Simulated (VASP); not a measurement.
# YS (Fm-3m) in VASP: relaxation of cell and atoms with LDA

Aim: the relaxation of cell and atoms of YS with LDA.

Program: VASP 6.6.1. These are calculated values, not measurements. Logs are shortened: lines on timing, memory, paths and dates and some standing lists are left out, and cuts for length are marked.

**1. The cell of the first run**

Symmetry: Fm-3m, No. 225, cubic system. The conventional cell has a = 5.417 Å, b = 5.417 Å, c = 5.417 Å, α = 90.00°, β = 90.00°, γ = 90.00°. Within 3.6 Å of Y (site symmetry m-3m) lie 6 S at 2.71 Å. S (site symmetry m-3m) has 6 Y at 2.71 Å within 3.6 Å.

**2. Relaxation of cell and atoms, LDA**

The input, INCAR:

```
ALGO = Normal
EDIFF = 1E-7
EDIFFG = -0.001
ENCUT = 500
GGA_COMPAT = F
IBRION = 2
ISIF = 3
ISMEAR = -1
LASPH = T
LCHARG = F
LREAL = F
LWAVE = F
NELM = 120
NELMIN = 4
NSW = 80
PREC = Accurate
SIGMA = 0.15
```

The input, KPOINTS:

```
k-points
0
Gamma
  14 14 14
```

The input, POSCAR:

```
YS
1.0
    0.0000000000      2.7086368910      2.7086368910
    2.7086368910      0.0000000000      2.7086368910
    2.7086368910      2.7086368910      0.0000000000
Y S
1 1
Direct
    0.5000000000      0.5000000000      0.5000000000
    0.0000000000      0.0000000000      0.0000000000
```

Potentials or basis: VASP PAW LDA potentials, release 64 (Y_sv, S).

On the command line:

```console
> cat potpaw_LDA.64/Y_sv/POTCAR potpaw_LDA.64/S/POTCAR > POTCAR
> mpirun -np 1 vasp_std > vasp.out
```

OUTCAR:

```text
EDIFF = 1E-7
   EDIFFG = -0.001
   ENCUT = 500
   IBRION = 2
   ISIF = 3
   ISMEAR = -1
   LASPH = T
   LREAL = F
   NELM = 120
   NELMIN = 4
   NSW = 80
   PREC = Accurate

 ion  position               nearest neighbor table
   1  0.500  0.500  0.500-   2 2.71   2 2.71   2 2.71   2 2.71   2 2.71   2 2.71
   2  0.000  0.000  0.000-   1 2.71   1 2.71   1 2.71   1 2.71   1 2.71   1 2.71

  LATTYP: Found a face centered cubic cell.
 ALAT       =     5.4172737820

  Lattice vectors:

 A1 = (   0.0000000000,   2.7086368910,   2.7086368910)
 A2 = (   2.7086368910,   0.0000000000,   2.7086368910)
 A3 = (   2.7086368910,   2.7086368910,   0.0000000000)

Analysis of symmetry for initial positions (statically):
=====================================================================
 Subroutine PRICEL returns:
 Original cell was already a primitive cell.

 Routine SETGRP: Setting up the symmetry group for a
 face centered cubic supercell.

 Subroutine GETGRP returns: Found 48 space group operations
 (whereof 48 operations were pure point group operations)
 out of a pool of 48 trial point group operations.

The static configuration has the point symmetry O_h .

Analysis of symmetry for dynamics (positions and initial velocities):
=====================================================================
 Subroutine PRICEL returns:
 Original cell was already a primitive cell.

 Routine SETGRP: Setting up the symmetry group for a
 face centered cubic supercell.

 Subroutine GETGRP returns: Found 48 space group operations
 (whereof 48 operations were pure point group operations)
 out of a pool of 48 trial point group operations.

The dynamic configuration has the point symmetry O_h .

 Subroutine INISYM returns: Found 48 space group operations
 (whereof 48 operations are pure point group operations),
 and found     1 'primitive' translations

----------------------------------------------------------------------------------------

                                     Primitive cell

  volume of cell :      39.7450

  direct lattice vectors                    reciprocal lattice vectors
     0.000000000  2.708636891  2.708636891    -0.184594695  0.184594695  0.184594695
     2.708636891  0.000000000  2.708636891     0.184594695 -0.184594695  0.184594695
     2.708636891  2.708636891  0.000000000     0.184594695  0.184594695 -0.184594695

  length of vectors
     3.830591027  3.830591027  3.830591027     0.319727390  0.319727390  0.319727390

  position of ions in fractional coordinates (direct lattice)
     0.500000000  0.500000000  0.500000000
     0.000000000  0.000000000  0.000000000

  ion indices of the primitive-cell ions
   primitive index   ion index
                 1           1
                 2           2

----------------------------------------------------------------------------------------

 KPOINTS: k-points

Automatic generation of k-mesh.
 Grid dimensions read from file:
 generate k-points for:   14   14   14

 Generating k-lattice:

  Cartesian coordinates                     Fractional coordinates (reciprocal lattice)
    -0.013185335  0.013185335  0.013185335     0.071428571  0.000000000  0.000000000
     0.013185335 -0.013185335  0.013185335     0.000000000  0.071428571  0.000000000
     0.013185335  0.013185335 -0.013185335     0.000000000  0.000000000  0.071428571

  Length of vectors
     0.022837671  0.022837671  0.022837671

  Shift w.r.t. Gamma in fractional coordinates (k-lattice)
     0.000000000  0.000000000  0.000000000

 Subroutine IBZKPT returns following result:
 ===========================================

 Found    104 irreducible k-points:

 Following reciprocal coordinates:
            Coordinates               Weight
  0.000000  0.000000  0.000000      1.000000
  0.071429  0.000000  0.000000      8.000000
  0.142857  0.000000  0.000000      8.000000
  0.214286  0.000000  0.000000      8.000000
  0.285714  0.000000  0.000000      8.000000
  0.357143  0.000000  0.000000      8.000000
[... 16 lines left out ...]
  0.214286  0.142857  0.000000     24.000000
  0.285714  0.142857  0.000000     24.000000
 [... further k-points ...]
   k-points           NKPTS =    104   k-points in BZ     NKDIM =    104   number of bands    NBANDS=     12
   number of dos      NEDOS =    301   number of ions     NIONS =      2
   total plane-waves  NPLWV =  21952
   dimension x,y,z NGX =    28 NGY =   28 NGZ =   28
   dimension x,y,z NGXF=    56 NGYF=   56 NGZF=   56
   ions per type =               1   1
   NGX,Y,Z   is equivalent  to a cutoff of  12.15, 12.15, 12.15 a.u.
   NGXF,Y,Z  is equivalent  to a cutoff of  24.30, 24.30, 24.30 a.u.
 SYSTEM =  unknown system
   PREC   = accura    normal or accurate (medium, high low for compatibility)
   ISTART =      0    job   : 0-new  1-cont  2-samecut
   ICHARG =      2    charge: 1-file 2-atom 10-const
   ISPIN  =      1    spin polarized calculation?
   LNONCOLLINEAR =      F non collinear calculations
   LSORBIT =      F    spin-orbit coupling
   LASPH  =      T    aspherical Exc in radial PAW
   ENCUT  =  500.0 eV  36.75 Ry    6.06 a.u.   6.98  6.98  6.98*2*pi/ulx,y,z
   NELM   =    120;   NELMIN=  4; NELMDL= -5     # of ELM steps
   EDIFF  = 0.1E-06   stopping-criterion for ELM
   LREAL  =      F    real-space projection
   EDIFFG = -.1E-02   stopping-criterion for IOM
   NSW    =     80    number of steps for IOM
   IBRION =      2    ionic relax: 0-MD 1-quasi-New 2-CG
   NFREE  =      1    steps in history (QN), initial steepest desc. (CG)
   ISIF   =      3    stress and relaxation
   ISYM   =      2    0-nonsym 1-usesym 2-fastsym
   POTIM  = 0.5000    time-step for ionic-motion
   TEBEG  =    0.0;   TEEND  =   0.0 temperature during run
   PSTRESS=    0.0 pullay stress
   NELECT =      17.0000    total number of electrons
   NUPDOWN=      -1.0000    fix difference up-down
   EMIN   =  10.00;   EMAX   =-10.00  energy-range for DOS
   EFERMI =   0.00;   METHOD = LEGACY
   ISMEAR =    -1;   SIGMA  =   0.15  broadening in eV -4-tet -1-fermi 0-gaus
   EFERMI_NEDOS =   21; number of points for ismear=-14 and -15
   IALGO  =     38    algorithm
   IMIX   =      4    mixing-type and parameters
     AMIX     =   0.40;   BMIX     =  1.00
     AMIX_MAG =   1.60;   BMIX_MAG =  1.00
  volume/ion in A,a.u.               =      19.87       134.11
  Fermi-wavevector in a.u.,A,eV,Ry     =   1.233475  2.330930 20.700728  1.521461
  Thomas-Fermi vector in A             =   2.368204
   LORBIT       =      0    0 simple, 1 ext, 2 COOP (PROOUT), +10 PAW based schemes
   GGA     = CA    functional components
   LHFCALC =     F    Hartree Fock is set to
   AEXX    =    0.0000 exact exchange contribution
   IVDW    =     0    specifies the selected vdW correction
   LEPSILON=     F    determine dielectric tensor
   LRPA    =     F    only Hartree local field effects (RPA)
 conjugate gradient relaxation of ions
 non-spin polarized calculation
  energy-cutoff  :      500.00
  volume of cell :       39.74
 maximum number of plane-waves:      1026
   NGX = 13   NGY = 13   NGZ = 13

--------------------------------------- Ionic step        1  -------------------------------------------

 number of electron      16.9999998 magnetization

 Free energy of the ion-electron system (eV)
  ---------------------------------------------------
  ext. energy  EPLUGINS =         0.00000000
  ---------------------------------------------------
  free energy    TOTEN  =       -16.07609017 eV

  energy without entropy =      -16.01348842  energy(sigma->0) =      -16.04478929

------------------------ aborting loop because EDIFF is reached ----------------------------------------

  FORCE on cell =-STRESS in cart. coord.  units (eV):
  Direction    XX          YY          ZZ          XY          YZ          ZX
  --------------------------------------------------------------------------------------
  -------------------------------------------------------------------------------------
  Total        0.0475790      0.0475790      0.0475790     -0.0000000     -0.0000000      0.0000000
  in kB        1.9179756      1.9179756      1.9179756     -0.0000000     -0.0000000      0.0000000
  external PRESSURE =       1.9179756 kB  Pullay stress =       0.0000000 kB
[... 57 lines left out ...]
  energy  without entropy=      -16.0132487929  energy(sigma->0) =      -16.04466931

--------------------------------------- Ionic step        3  -------------------------------------------

 number of electron      16.9999998 magnetization

 Free energy of the ion-electron system (eV)
  ---------------------------------------------------
  ext. energy  EPLUGINS =         0.00000000
  ---------------------------------------------------
  free energy    TOTEN  =       -16.07613032 eV

  energy without entropy =      -16.01340986  energy(sigma->0) =      -16.04477009

 E-fermi :   6.9370     XC(G=0): -10.9512

 val. band max:        6.9312522199   @ k =   0.5000   0.2143   0.0000
 cond. band min:       6.9408353663   @ k =   0.1429   0.0000   0.0000
 fundamental gap:      0.0095831464
 Fermi energy:         6.9369858958

 k-point     1 :       0.0000    0.0000    0.0000
  band No.  band energies     occupation
      1     -36.0174      2.00000
      2     -16.0807      2.00000
      3     -16.0807      2.00000
      4     -16.0807      2.00000
      5      -8.1739      2.00000
      6       3.6173      2.00000
      7       3.6173      2.00000
      8       3.6173      2.00000
      9       6.7127      1.63375
     10       6.7127      1.63375
     11       6.7127      1.63375
     12       7.5956      0.02448
[... 331 lines left out ...]
 k-point    24 :       0.2857    0.1429    0.0000
  band No.  band energies     occupation
      1     -35.9955      2.00000
      2     -16.3416      2.00000
      3     -16.1335      2.00000
      4     -16.1251      2.00000
      5      -7.4748      2.00000
      6       1.0997      2.00000
      7       2.5067      2.00000
      8       2.7207      2.00000
      9       6.2333      1.98182
     10       8.4793      0.00007
     11       8.6120      0.00003
     12       9.2420      0.00000

 [... further k-points ...]

------------------------ aborting loop because EDIFF is reached ----------------------------------------

  FORCE on cell =-STRESS in cart. coord.  units (eV):
  Direction    XX          YY          ZZ          XY          YZ          ZX
  --------------------------------------------------------------------------------------
  -------------------------------------------------------------------------------------
  Total        0.0000338      0.0000338      0.0000338      0.0000000      0.0000000      0.0000000
  in kB        0.0013621      0.0013621      0.0013621      0.0000000      0.0000000      0.0000000
  external PRESSURE =       0.0013621 kB  Pullay stress =       0.0000000 kB
[... 17 lines left out ...]
  FREE ENERGIE OF THE ION-ELECTRON SYSTEM (eV)
  ---------------------------------------------------
  free  energy   TOTEN  =       -16.0761303194 eV

  energy  without entropy=      -16.0134098584  energy(sigma->0) =      -16.04477009

 reached required accuracy - stopping structural energy minimisation
```

Wall time 2.2 min (1 thread of Intel Xeon 8481C, shared host); peak memory 0.2 GiB.

What came out:

```
Free energy                           : -16.0761 eV
Relaxed volume                        : 19.91 Å³/atom
Relaxed cell                          : a = 3.833 Å, b = 3.833 Å, c = 3.833 Å, α = 60.00°, β = 60.00°, γ = 60.00°
Space group after relaxing (to 0.1 Å) : Fm-3m (No. 225)
Energy gained by relaxing             : 0.0 meV/atom
Ionic steps                           : 3
Pressure after relaxing               : 0.0 GPa
Band gap on the k mesh                : zero (an odd number of electrons rules out a gap without spin polarisation)
```

Final structure:
```
Y S
1.0
     0.00000    2.71018    2.71018
     2.71018    0.00000    2.71018
     2.71018    2.71018    0.00000
Y S
1 1
Direct
  0.50000 0.50000 0.50000
  0.00000 0.00000 0.00000
```

Levels at points of the mesh, in eV from the Fermi level:
| k point | band 6 | band 7 | band 8 | band 9 | band 10 | band 11 | band 12 |
| --- | --- | --- | --- | --- | --- | --- | --- |
| (0.00, 0.00, 0.00) | -3.32 | -3.32 | -3.32 | -0.22 | -0.22 | -0.22 | 0.66 |
| (0.50, 0.00, 0.00) | -7.21 | -5.31 | -5.31 | 2.17 | 2.86 | 2.91 | 2.91 |
| (0.50, 0.50, 0.00) | -5.45 | -4.02 | -4.02 | -2.46 | 1.97 | 3.41 | 4.00 |

Caveat: the highest band is partly filled, so the run has too few bands; an odd number of electrons without spin polarisation forces a metal; a magnetic or distorted state may lie lower.
